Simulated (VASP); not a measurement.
# Si16C15Cl (a cell with a defect) in VASP: settings compared

Aim: see how the results for Si16C15Cl (a cell with a defect) move with the level of theory and the settings. Levels: PBE, LDA. Tasks: single point.

All numbers are computed with VASP 6.6.1; they aren't measurements. Logs are shortened: lines on timing, memory, paths and dates and some standing lists are left out, and cuts for length are marked.

## Step 1: The cell of the first run

The cell holds a defect, 32 atoms: a = 6.188 Å, b = 6.188 Å, c = 10.129 Å, α = 90.00°, β = 90.00°, γ = 120.00°.

## Step 2: Single point, PBE

The input, INCAR:

```
PREC     = Accurate       # precision mode
ENCUT    = 520            # plane-wave cutoff, eV
EDIFF    = 1E-6           # SCF threshold, eV
ISMEAR   = 0              # smearing method
SIGMA    = 0.01           # smearing width, eV
LREAL    = Auto         
LASPH    = T              # aspherical terms in the spheres
NELM     = 120            # most SCF steps
ALGO     = Normal         # electronic algorithm
ISIF     = 2              # what is computed and relaxed
LWAVE    = F              # write WAVECAR
LCHARG   = F              # write CHGCAR
GGA      = PE             # functional
NBANDS   = 88             # bands
NELECT   = 132.0        
GGA_COMPAT= F
```

The input, KPOINTS:

```
Automatic mesh
0
Gamma
  1 1 1
  0.25 0.25 0.25
```

The input, POSCAR:

```
Si16C15Cl
1.0
    6.1879230256      0.0000000581      0.0000000000
   -3.0939615631      5.3588985078      0.0000000000
    0.0000000000      0.0000000000     10.1287833594
Si C Cl
16 15 1
Direct
    0.3339121379      0.1671592617      0.9394805905
    0.1685061055      0.3340201009      0.4279454697
    0.0411660260      0.0807194775      0.6692216680
   -0.0025188557     -0.0076656737      0.1872342064
    0.3328095622      0.6674042896      0.9386241409
    0.1706140207      0.8344906084      0.4350854939
    0.0413137691      0.4604093310      0.6692574797
   -0.0029024306      0.5035955839      0.1873613836
    0.8340396344      0.1677200573      0.9390424277
    0.6665934444      0.3321876857      0.4351261435
    0.5008420384      0.0013840993      0.6875995143
    0.5021619334     -0.0003600840      0.1888240569
    0.8321997247      0.6665167262      1.0107859602
    0.6677857694      0.8367219059      0.4350327605
    0.4229850404      0.4620778388      0.6697118520
    0.5109637049      0.5057645864      0.1864573938
    0.3403900698      0.1623267210      0.7545817562
    0.1679969104      0.3346395331      0.2478595727
    0.0033710294     -0.0012668036      0.4927648638
    0.0057744747      0.0131447574     -0.0007535504
    0.3400467877      0.6789632047      0.7541359565
    0.1741644157      0.8360955568      0.2525244529
    0.0007082561      0.5005380253      0.4931764124
    0.0051456760      0.4960370456     -0.0006027337
    0.8238360308      0.1619142175      0.7546017413
    0.6632375127      0.3276162854      0.2529122444
    0.5028956534      0.0019375097      0.5038187122
    0.5005576205      0.0017050616      0.0018674921
    0.6658138462      0.8384157591      0.2523124501
    0.5042292901      0.5022222254      0.4932686365
    0.4861034423      0.4959432406     -0.0015742215
    0.8346795041      0.6699240736      0.7495286900
```

Potentials or basis: VASP PAW PBE potentials, release 64 (Si, C, Cl).

On the command line:

```bash
cat potpaw_PBE.64/Si/POTCAR potpaw_PBE.64/C/POTCAR potpaw_PBE.64/Cl/POTCAR > POTCAR
mpirun -np 1 vasp_std > vasp.out
```

OUTCAR:

```text
PREC = Accurate
   ENCUT = 520
   EDIFF = 1E-6
   ISMEAR = 0
   LREAL = Auto
   LASPH = T
   NELM = 120
   ISIF = 2
   GGA = PE
   NELECT = 132.0

 ion  position               nearest neighbor table
   1  0.334  0.167  0.939-  20 1.86  31 1.86  17 1.87  28 1.89   5 3.09   4 3.09  16 3.09   9 3.09
                             9 3.09   5 3.10  12 3.10  11 3.11
   2  0.169  0.334  0.428-  18 1.82  23 1.91  19 1.91  30 1.92   3 2.80   7 2.80  15 2.80   8 3.05
                             4 3.05  16 3.06  10 3.09  14 3.09   6 3.09   6 3.10  14 3.10  10 3.10
   3  0.041  0.081  0.669-  19 1.84  25 1.87  17 1.87  32 2.35   7 2.35  15 2.36   2 2.80  14 3.12
                            11 3.12   6 3.13  11 3.13
   4  0.997  0.992  0.187-  29 1.90  22 1.90  20 1.91  18 1.93  13 2.50  16 3.01   8 3.02   2 3.05
                            14 3.07   6 3.07  12 3.09   1 3.09  12 3.10   9 3.10
   5  0.333  0.667  0.939-  31 1.84  24 1.86  21 1.87  28 1.90   1 3.09   9 3.09   8 3.10  12 3.10
                             9 3.10   1 3.10  16 3.10  11 3.11
   6  0.171  0.834  0.435-  22 1.85  19 1.87  23 1.88  27 1.91  12 3.06  14 3.07   8 3.07   4 3.07
                            10 3.07   2 3.09   2 3.10  11 3.11  10 3.11  14 3.12   7 3.13   3 3.13
   7  0.041  0.460  0.669-  23 1.84  25 1.87  21 1.87   3 2.35  15 2.36  32 2.37   2 2.80   6 3.13
                            11 3.13  10 3.13  11 3.13
   8  0.997  0.504  0.187-  22 1.90  24 1.91  26 1.91  18 1.92  13 2.51  16 3.01   4 3.02   2 3.05
                            10 3.07   6 3.07  12 3.09   9 3.09   5 3.10  12 3.10
   9  0.834  0.168  0.939-  20 1.85  24 1.86  25 1.87  28 1.90   5 3.09  12 3.09   8 3.09   1 3.09
                             1 3.09   5 3.10   4 3.10  11 3.11
  10  0.667  0.332  0.435-  26 1.85  30 1.88  23 1.88  27 1.90  12 3.07  14 3.07   8 3.07   6 3.07
                            16 3.08   2 3.09   2 3.10  11 3.11   6 3.11  14 3.12  15 3.13   7 3.13
  11  0.501  0.001  0.688-  17 1.85  21 1.85  25 1.86  27 1.86   5 3.11   6 3.11   9 3.11  10 3.11
                             1 3.11  14 3.11   3 3.12  15 3.12   7 3.13  15 3.13   7 3.13   3 3.13
  12  0.502  1.000  0.189-  29 1.86  22 1.87  26 1.87  28 1.89  14 3.05   6 3.06  10 3.07  16 3.08
                             4 3.09   8 3.09   9 3.09   5 3.10   8 3.10   4 3.10   1 3.10  16 3.11
  13  0.832  0.667  0.011-  24 1.84  31 1.86  20 1.86  16 2.48   4 2.50   8 2.51  32 2.65
  14  0.668  0.837  0.435-  29 1.85  30 1.89  19 1.89  27 1.90  12 3.05   6 3.07  10 3.07   4 3.07
                            16 3.08   2 3.09   2 3.10  11 3.11  10 3.12   6 3.12   3 3.12  15 3.13
  15  0.423  0.462  0.670-  30 1.84  21 1.87  17 1.87  32 2.35   7 2.36   3 2.36   2 2.80  11 3.12
                            10 3.13  11 3.13  14 3.13
  16  0.511  0.506  0.186-  26 1.90  29 1.90  31 1.91  18 1.94  13 2.48   4 3.01   8 3.01   2 3.06
                            10 3.08  14 3.08  12 3.08   1 3.09   5 3.10  12 3.11
  17  0.340  0.162  0.755-  11 1.85  15 1.87   3 1.87   1 1.87
  18  0.168  0.335  0.248-   2 1.82   8 1.92   4 1.93  16 1.94
  19  0.003  0.999  0.493-   3 1.84   6 1.87  14 1.89   2 1.91
  20  0.006  0.013  0.999-   9 1.85   1 1.86  13 1.86   4 1.91
  21  0.340  0.679  0.754-  11 1.85  15 1.87   7 1.87   5 1.87
  22  0.174  0.836  0.253-   6 1.85  12 1.87   8 1.90   4 1.90
[... 8 lines left out ...]
  31  0.486  0.496  0.998-   5 1.84  13 1.86   1 1.86  16 1.91
  32  0.835  0.670  0.750-   3 2.35  15 2.35   7 2.37  13 2.65

  LATTYP: Found a hexagonal cell.
 ALAT       =     6.1879230256
 C/A-ratio  =     1.6368631797

  Lattice vectors:

 A1 = (   6.1879230256,   0.0000000581,   0.0000000000)
 A2 = (  -3.0939615631,   5.3588985078,   0.0000000000)
 A3 = (   0.0000000000,   0.0000000000,  10.1287833594)

Analysis of symmetry for initial positions (statically):
=====================================================================
 Subroutine PRICEL returns:
 Original cell was already a primitive cell.

 Routine SETGRP: Setting up the symmetry group for a
 hexagonal supercell.

 Subroutine GETGRP returns: Found  1 space group operations
 (whereof  1 operations were pure point group operations)
 out of a pool of 24 trial point group operations.

The static configuration has the point symmetry C_1 .

Analysis of symmetry for dynamics (positions and initial velocities):
=====================================================================
 Subroutine PRICEL returns:
 Original cell was already a primitive cell.

 Routine SETGRP: Setting up the symmetry group for a
 hexagonal supercell.

 Subroutine GETGRP returns: Found  1 space group operations
 (whereof  1 operations were pure point group operations)
 out of a pool of 24 trial point group operations.

The dynamic configuration has the point symmetry C_1 .

 Subroutine INISYM returns: Found  1 space group operations
 (whereof  1 operations are pure point group operations),
[... 97 lines left out ...]
    -0.000000002  0.186605511  0.000000000     0.000000000  1.000000000  0.000000000
     0.000000000  0.000000000  0.098728541     0.000000000  0.000000000  1.000000000

  Length of vectors
     0.186605511  0.186605511  0.098728541

  Shift w.r.t. Gamma in fractional coordinates (k-lattice)
     0.250000000  0.250000000  0.250000000

 Subroutine IBZKPT returns following result:
 ===========================================

 Found      6 irreducible k-points:

 Following reciprocal coordinates:
            Coordinates               Weight
  0.250000  0.250000  0.250000      2.000000
 -0.250000  0.500000  0.250000      2.000000
  0.500000  0.250000  0.250000      2.000000
 -0.250000 -0.250000  0.250000      2.000000
  0.250000  0.500000  0.250000      2.000000
  0.500000 -0.250000  0.250000      2.000000
   k-points           NKPTS =      6   k-points in BZ     NKDIM =      6   number of bands    NBANDS=     88
   number of dos      NEDOS =    301   number of ions     NIONS =     32
   total plane-waves  NPLWV = 184320
   dimension x,y,z NGX =    48 NGY =   48 NGZ =   80
   dimension x,y,z NGXF=    96 NGYF=   96 NGZF=  160
   ions per type =              16  15   1
   NGX,Y,Z   is equivalent  to a cutoff of  12.90, 12.90, 13.13 a.u.
   NGXF,Y,Z  is equivalent  to a cutoff of  25.79, 25.79, 26.26 a.u.
 SYSTEM =  unknown system
   PREC   = accura    normal or accurate (medium, high low for compatibility)
   ISTART =      0    job   : 0-new  1-cont  2-samecut
   ICHARG =      2    charge: 1-file 2-atom 10-const
   ISPIN  =      1    spin polarized calculation?
   LNONCOLLINEAR =      F non collinear calculations
   LSORBIT =      F    spin-orbit coupling
   LASPH  =      T    aspherical Exc in radial PAW
   ENCUT  =  520.0 eV  38.22 Ry    6.18 a.u.  11.51 11.51 18.83*2*pi/ulx,y,z
   NELM   =    120;   NELMIN=  2; NELMDL= -5     # of ELM steps
   EDIFF  = 0.1E-05   stopping-criterion for ELM
   LREAL  =      T    real-space projection
   EDIFFG = 0.1E-04   stopping-criterion for IOM
   NSW    =      0    number of steps for IOM
   IBRION =     -1    ionic relax: 0-MD 1-quasi-New 2-CG
   NFREE  =      0    steps in history (QN), initial steepest desc. (CG)
   ISIF   =      2    stress and relaxation
   ISYM   =      2    0-nonsym 1-usesym 2-fastsym
   POTIM  = 0.5000    time-step for ionic-motion
   TEBEG  =    0.0;   TEEND  =   0.0 temperature during run
   PSTRESS=    0.0 pullay stress
   NELECT =     132.0000    total number of electrons
   NUPDOWN=      -1.0000    fix difference up-down
   EMIN   =  10.00;   EMAX   =-10.00  energy-range for DOS
   EFERMI =   0.00;   METHOD = LEGACY
   ISMEAR =     0;   SIGMA  =   0.01  broadening in eV -4-tet -1-fermi 0-gaus
   EFERMI_NEDOS =   21; number of points for ismear=-14 and -15
   IALGO  =     38    algorithm
   IMIX   =      4    mixing-type and parameters
     AMIX     =   0.40;   BMIX     =  1.00
     AMIX_MAG =   1.60;   BMIX_MAG =  1.00
  volume/ion in A,a.u.               =      10.50        70.83
  Fermi-wavevector in a.u.,A,eV,Ry     =   1.199150  2.266065 19.564648  1.437961
  Thomas-Fermi vector in A             =   2.335020
   LORBIT       =      0    0 simple, 1 ext, 2 COOP (PROOUT), +10 PAW based schemes
   GGA     = PE    functional components
   LHFCALC =     F    Hartree Fock is set to
   AEXX    =    0.0000 exact exchange contribution
   IVDW    =     0    specifies the selected vdW correction
   LEPSILON=     F    determine dielectric tensor
   LRPA    =     F    only Hartree local field effects (RPA)
 non-spin polarized calculation
 Gauss-broadening in eV      SIGMA  =   0.01
  energy-cutoff  :      520.00
  volume of cell :      335.88
 maximum number of plane-waves:      9024
 NGX is ok and might be reduce to    48
   NGX = 23   NGY = 23   NGZ = 37

 number of electron     132.0000002 magnetization

 Free energy of the ion-electron system (eV)
  ---------------------------------------------------
  ext. energy  EPLUGINS =         0.00000000
  ---------------------------------------------------
  free energy    TOTEN  =      -223.19835405 eV

  energy without entropy =     -223.19835405  energy(sigma->0) =     -223.19835405

 E-fermi :  10.5718     XC(G=0): -11.4155

 val. band max:       10.4509051341   @ k =   0.5000   0.2500   0.2500
 cond. band min:      11.9060559099   @ k =  -0.2500   0.5000   0.2500
 fundamental gap:      1.4551507758
 Fermi energy:        10.5718173329

 k-point     1 :       0.2500    0.2500    0.2500
  band No.  band energies     occupation
      1      -8.8533      2.00000
      2      -6.5392      2.00000
      3      -5.9914      2.00000
      4      -5.6361      2.00000
      5      -5.2357      2.00000
      6      -4.9485      2.00000
[... 475 lines left out ...]
     77      13.6806      0.00000
     78      13.7664      0.00000
 [bands above 78 left out]

------------------------ aborting loop because EDIFF is reached ----------------------------------------

  FORCE on cell =-STRESS in cart. coord.  units (eV):
  Direction    XX          YY          ZZ          XY          YZ          ZX
  --------------------------------------------------------------------------------------
  -------------------------------------------------------------------------------------
  Total       20.3810579     19.7210467     45.5487446     -1.0136219     -0.2932124     -0.0222174
  in kB       97.2208887     94.0725302    217.2747579     -4.8351378     -1.3986699     -0.1059805
  external PRESSURE =     136.1893922 kB  Pullay stress =       0.0000000 kB

 VOLUME and BASIS-vectors are now :
 -----------------------------------------------------------------------------
  energy-cutoff  :      520.00
  volume of cell :      335.88
      direct lattice vectors                 reciprocal lattice vectors
     6.187923026  0.000000058  0.000000000     0.161605112  0.093302757  0.000000000
    -3.093961563  5.358898508  0.000000000    -0.000000002  0.186605511  0.000000000
     0.000000000  0.000000000 10.128783359     0.000000000  0.000000000  0.098728541

 POSITION                                       TOTAL-FORCE (eV/Angst)
 -----------------------------------------------------------------------------------
      1.54904      0.89579      9.51580        -0.143755      0.093765     -0.062086
      0.00926      1.78998      4.33457         0.071416      0.015831     -0.000174
      0.00499      0.43257      6.77840         0.103104      0.042980     -0.007922
      3.10209      5.31782      1.89645         0.017974      0.049022     -0.053711
     -0.00552      3.57655      9.50712        -0.136307      0.130006      0.017139
     -1.52614      4.47195      4.40689         0.148897     -0.027121     -0.028671
[... 24 lines left out ...]
      1.47354      2.65771     10.11284         0.294857     -0.163936      0.085910
      3.09221      3.59006      7.59181         0.091123     -0.110037     -0.010173
 -----------------------------------------------------------------------------------
    total drift:                               -0.002940     -0.014159     -0.039886

  FREE ENERGIE OF THE ION-ELECTRON SYSTEM (eV)
  ---------------------------------------------------
  free  energy   TOTEN  =      -223.1983540483 eV

  energy  without entropy=     -223.1983540483  energy(sigma->0) =     -223.19835405
```

Wall time 8.3 min (1 thread of Intel Xeon (Emerald Rapids), shared host); peak memory 0.47 GiB.

What came out:

```
Free energy   : -223.1984 eV
Largest force : 0.348 eV/Å
```

Forces in eV/Å, atoms in the order of the input:
```
Si  -0.144  0.094 -0.062
Si   0.071  0.016  0.000
Si   0.103  0.043 -0.008
Si   0.018  0.049 -0.054
Si  -0.136  0.130  0.017
Si   0.149 -0.027 -0.029
Si   0.001  0.036  0.026
Si  -0.105  0.027  0.011
Si  -0.055  0.065  0.032
Si   0.083 -0.003  0.007
Si   0.106  0.002  0.005
Si  -0.248  0.156 -0.009
Si  -0.154  0.198  0.013
Si   0.121 -0.069  0.011
Si  -0.050 -0.070 -0.022
Si  -0.100  0.035  0.024
C   -0.059  0.036  0.027
C    0.103 -0.062  0.016
C   -0.317  0.042  0.075
C    0.128 -0.104  0.032
C   -0.041 -0.001  0.016
C   -0.001  0.029 -0.040
C   -0.082  0.082 -0.060
C    0.194 -0.154 -0.111
C   -0.085  0.011 -0.035
C    0.181 -0.051 -0.101
C   -0.089 -0.094 -0.009
C    0.073 -0.108  0.000
C    0.050 -0.115  0.138
C   -0.101  0.081  0.014
C    0.295 -0.164  0.086
Cl   0.091 -0.110 -0.010
```

Levels at points of the mesh, in eV from the Fermi level:
```csv
k point,band 62,band 63,band 64,band 65,band 66,band 67,band 68,band 69,band 70,band 71
"(0.25, 0.25, 0.25)",-3.57,-3.24,-3.08,-1.50,-0.13,1.35,1.52,1.78,1.92,2.33
```

Caveat: the k points lie up to 0.59 Å⁻¹ apart; the cell carries a net charge on a neutralising background, which shifts energy and pressure; the cell is charged against a uniform background, so pressure and absolute levels hang on convention.

(Part 1 of 2 ends here.)
